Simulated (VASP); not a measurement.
# HfPbO3 (Pm-3m) in VASP: a series of runs, part 2 of 2

VASP 6.6.1. The steps go on from the part before.

**3. Single point, r2SCAN (12.84 Å³/atom)**

This run uses another cell than the first one, of 12.84 Å³/atom.

File POSCAR:

```
HfPbO3
1.0
    4.0044404154      0.0000000000      0.0000000000
    0.0000000000      4.0044404154      0.0000000000
    0.0000000000      0.0000000000      4.0044404154
Hf Pb O
1 1 3
Direct
    0.5000000000      0.5000000000      0.5000000000
    0.0000000000      0.0000000000      0.0000000000
    0.0000000000      0.5000000000      0.5000000000
    0.5000000000      0.0000000000      0.5000000000
    0.5000000000      0.5000000000      0.0000000000
```

File INCAR.step1:

```
SYSTEM = HfPbO3
ALGO = Normal
EDIFF = 1E-4
ENCUT = 520
GGA = PE
ISMEAR = 0
LASPH = .True.
LCHARG = .False.
LREAL = .False.
LWAVE = .True.
NBANDS = 29
NELM = 80
PREC = Accurate
SIGMA = 0.02
```

File INCAR.step2:

```
SYSTEM = HfPbO3
ALGO = Normal
EDIFF = 1E-7
ENCUT = 520
ISIF = 2
ISMEAR = 0
ISTART = 1
LASPH = .True.
LCHARG = .False.
LMIXTAU = .True.
LREAL = .False.
LWAVE = .False.
METAGGA = R2SCAN
NBANDS = 29
NELM = 80
PREC = Accurate
SIGMA = 0.02
```

File KPOINTS:

```
k-points
0
Gamma
  6 6 6
  0 0 0
```

Potentials or basis: VASP PAW PBE potentials, release 64 (Hf_pv, Pb_d, O).

Launch:

```console
$ cat potpaw_PBE.64/Hf_pv/POTCAR potpaw_PBE.64/Pb_d/POTCAR potpaw_PBE.64/O/POTCAR > POTCAR
$ cp INCAR.step1 INCAR
$ mpirun -np 1 vasp_std > vasp.out
$ cp INCAR.step2 INCAR
$ mpirun -np 1 vasp_std > vasp.out
```

OUTCAR:

```text
SYSTEM = HfPbO3
   EDIFF = 1E-7
   ENCUT = 520
   ISIF = 2
   ISMEAR = 0
   ISTART = 1
   LASPH = .True.
   LREAL = .False.
   METAGGA = R2SCAN
   NELM = 80
   PREC = Accurate

 ion  position               nearest neighbor table
   1  0.500  0.500  0.500-   3 2.00   4 2.00   5 2.00   5 2.00   4 2.00   3 2.00   2 3.47   2 3.47
                             2 3.47   2 3.47   2 3.47   2 3.47   2 3.47   2 3.47
[... 842 lines left out ...]
  --------------------------------------------------------------------------------------
  -------------------------------------------------------------------------------------
  Total        7.4842707      7.4842707      7.4842707      0.0000000      0.0000000     -0.0000000
  in kB      186.7387999    186.7387999    186.7387999      0.0000000      0.0000000     -0.0000000
  external PRESSURE =     186.7387999 kB  Pullay stress =       0.0000000 kB

 VOLUME and BASIS-vectors are now :
 -----------------------------------------------------------------------------
  energy-cutoff  :      520.00
  volume of cell :       64.21
      direct lattice vectors                 reciprocal lattice vectors
     4.004440415  0.000000000  0.000000000     0.249722782  0.000000000  0.000000000
     0.000000000  4.004440415  0.000000000     0.000000000  0.249722782  0.000000000
     0.000000000  0.000000000  4.004440415     0.000000000  0.000000000  0.249722782

 POSITION                                       TOTAL-FORCE (eV/Angst)
 -----------------------------------------------------------------------------------
      2.00222      2.00222      2.00222         0.000000      0.000000      0.000000
      0.00000      0.00000      0.00000         0.000000      0.000000      0.000000
      0.00000      2.00222      2.00222         0.000000      0.000000      0.000000
      2.00222      0.00000      2.00222         0.000000      0.000000      0.000000
      2.00222      2.00222      0.00000         0.000000      0.000000      0.000000
 -----------------------------------------------------------------------------------
    total drift:                                0.000000      0.000000     -0.000000

  FREE ENERGIE OF THE ION-ELECTRON SYSTEM (eV)
  ---------------------------------------------------
  free  energy   TOTEN  =      -133.0332030997 eV

  energy  without entropy=     -133.0332030997  energy(sigma->0) =     -133.03320310
```

OUTCAR.step1:

```text
SYSTEM = HfPbO3
   EDIFF = 1E-4
   ENCUT = 520
   GGA = PE
   ISMEAR = 0
[... 868 lines left out ...]
      0.00000      0.00000      0.00000         0.000000      0.000000      0.000000
      0.00000      2.00222      2.00222         0.000000      0.000000      0.000000
      2.00222      0.00000      2.00222         0.000000      0.000000      0.000000
      2.00222      2.00222      0.00000         0.000000      0.000000      0.000000
 -----------------------------------------------------------------------------------
    total drift:                                0.000000      0.000000     -0.000000

  FREE ENERGIE OF THE ION-ELECTRON SYSTEM (eV)
  ---------------------------------------------------
  free  energy   TOTEN  =       -40.5982725146 eV

  energy  without entropy=      -40.5982725146  energy(sigma->0) =      -40.59827251
```

OSZICAR.step1:

```text
N       E                     dE             d eps       ncg     rms          rms(c)
DAV:   1     0.438230053655E+03    0.43823E+03   -0.21927E+04  1160   0.165E+03
DAV:   2    -0.507537689135E+01   -0.44331E+03   -0.42021E+03  1324   0.463E+02
DAV:   3    -0.469598418419E+02   -0.41884E+02   -0.41108E+02  1395   0.144E+02
DAV:   4    -0.483979173043E+02   -0.14381E+01   -0.14345E+01  1367   0.272E+01
DAV:   5    -0.484526552618E+02   -0.54738E-01   -0.54724E-01  1549   0.532E+00    0.784E+01
DAV:   6    -0.407314607203E+02    0.77212E+01   -0.32897E+01  1447   0.379E+01    0.626E+01
DAV:   7    -0.406354128649E+02    0.96048E-01   -0.21729E+00  1293   0.863E+00    0.334E+01
DAV:   8    -0.406046911232E+02    0.30722E-01   -0.16792E-01  1578   0.464E+00    0.573E+00
DAV:   9    -0.405982726695E+02    0.64185E-02   -0.54839E-02  1408   0.153E+00    0.158E+00
DAV:  10    -0.405981024084E+02    0.17026E-03   -0.26832E-03  1539   0.782E-01    0.622E-01
DAV:  11    -0.405982839219E+02   -0.18151E-03   -0.69156E-04  1621   0.303E-01    0.759E-02
DAV:  12    -0.405982725146E+02    0.11407E-04   -0.94972E-05   820   0.171E-01
   1 F= -.40598273E+02 E0= -.40598273E+02  d E =-.531500E-18
```

Wall time 4.3 min (1 thread of Intel Xeon 8259CL, shared host); peak memory 0.16 GiB.

What came out:

- Free energy: -133.0332 eV
- Pressure: 18.7 GPa
- Band gap on the k mesh: 2.97 eV

Caveat: the cell stands under pressure; the PAW data sets were made with another functional, which shifts forces and pressure a little; spin-orbit coupling is left out, which moves the levels of the heavy elements. A k mesh can miss the band edges.

**4. Single point, r2SCAN (13.27 Å³/atom)**

This run uses another cell than the first one, of 13.27 Å³/atom.

Changes to POSCAR since step 3:

```diff
@@ -2,5 +2,5 @@
 1.0
-    4.0044404154      0.0000000000      0.0000000000
-    0.0000000000      4.0044404154      0.0000000000
-    0.0000000000      0.0000000000      4.0044404154
+    4.0479703520      0.0000000000      0.0000000000
+    0.0000000000      4.0479703520      0.0000000000
+    0.0000000000      0.0000000000      4.0479703520
 Hf Pb O
```

INCAR.step1 is that of step 3.

INCAR.step2 is that of step 3.

KPOINTS is that of step 3.

Launch:

```console
$ cat potpaw_PBE.64/Hf_pv/POTCAR potpaw_PBE.64/Pb_d/POTCAR potpaw_PBE.64/O/POTCAR > POTCAR
$ cp INCAR.step1 INCAR
$ mpirun -np 1 vasp_std > vasp.out
$ cp INCAR.step2 INCAR
$ mpirun -np 1 vasp_std > vasp.out
```

Run time: 5.5 min. Hardware: 1 thread of Intel Xeon 8259CL, shared host; peak memory 0.16 GiB.

The run converged. Its results:

```
Free energy            : -133.2280 eV
Pressure               : 10.7 GPa
Band gap on the k mesh : 2.96 eV
```

Levels at points of the mesh, in eV from the valence-band top:
```
           k point  band 17  band 18  band 19  band 20  band 21  band 22  band 23  band 24  band 25  band 26
(0.00, 0.00, 0.00)    -1.33    -1.33    -0.61    -0.61    -0.61     4.79     4.79     4.79     7.46     7.46
(0.50, 0.00, 0.00)    -1.97    -1.57    -0.66    -0.66     0.00     2.96     4.84     5.98     5.98     8.15
(0.50, 0.50, 0.00)    -2.42    -2.42    -1.56    -1.12    -0.19     5.03     5.18     5.18     7.38     7.38
(0.50, 0.50, 0.50)    -4.41    -4.41    -0.22    -0.22    -0.22     6.60     6.60     6.60     9.06     9.06
```

Caveat: the cell stands under pressure; the PAW data sets were made with another functional, which shifts forces and pressure a little; spin-orbit coupling is left out, which moves the levels of the heavy elements.

**5. Overview**

```csv
cell,gap on the mesh (eV),pressure (GPa)
"a = 3.960 Å, 5 atoms",2.96,28.1
"a = 4.004 Å, 5 atoms",2.97,18.7
"a = 4.048 Å, 5 atoms",2.96,10.7
```

Alike in all rows: task single point; level r2SCAN; potentials or basis VASP PAW PBE potentials, release 64 (Hf_pv, Pb_d, O); no spin polarisation; k mesh 6 × 6 × 6; cutoff (eV) 520; smearing gaussian 0.02 eV.

Caveats: the cell stands under pressure; the PAW data sets were made with another functional, which shifts forces and pressure a little; spin-orbit coupling is left out, which moves the levels of the heavy elements.

Absolute energies hang on the potentials; compare differences alone.
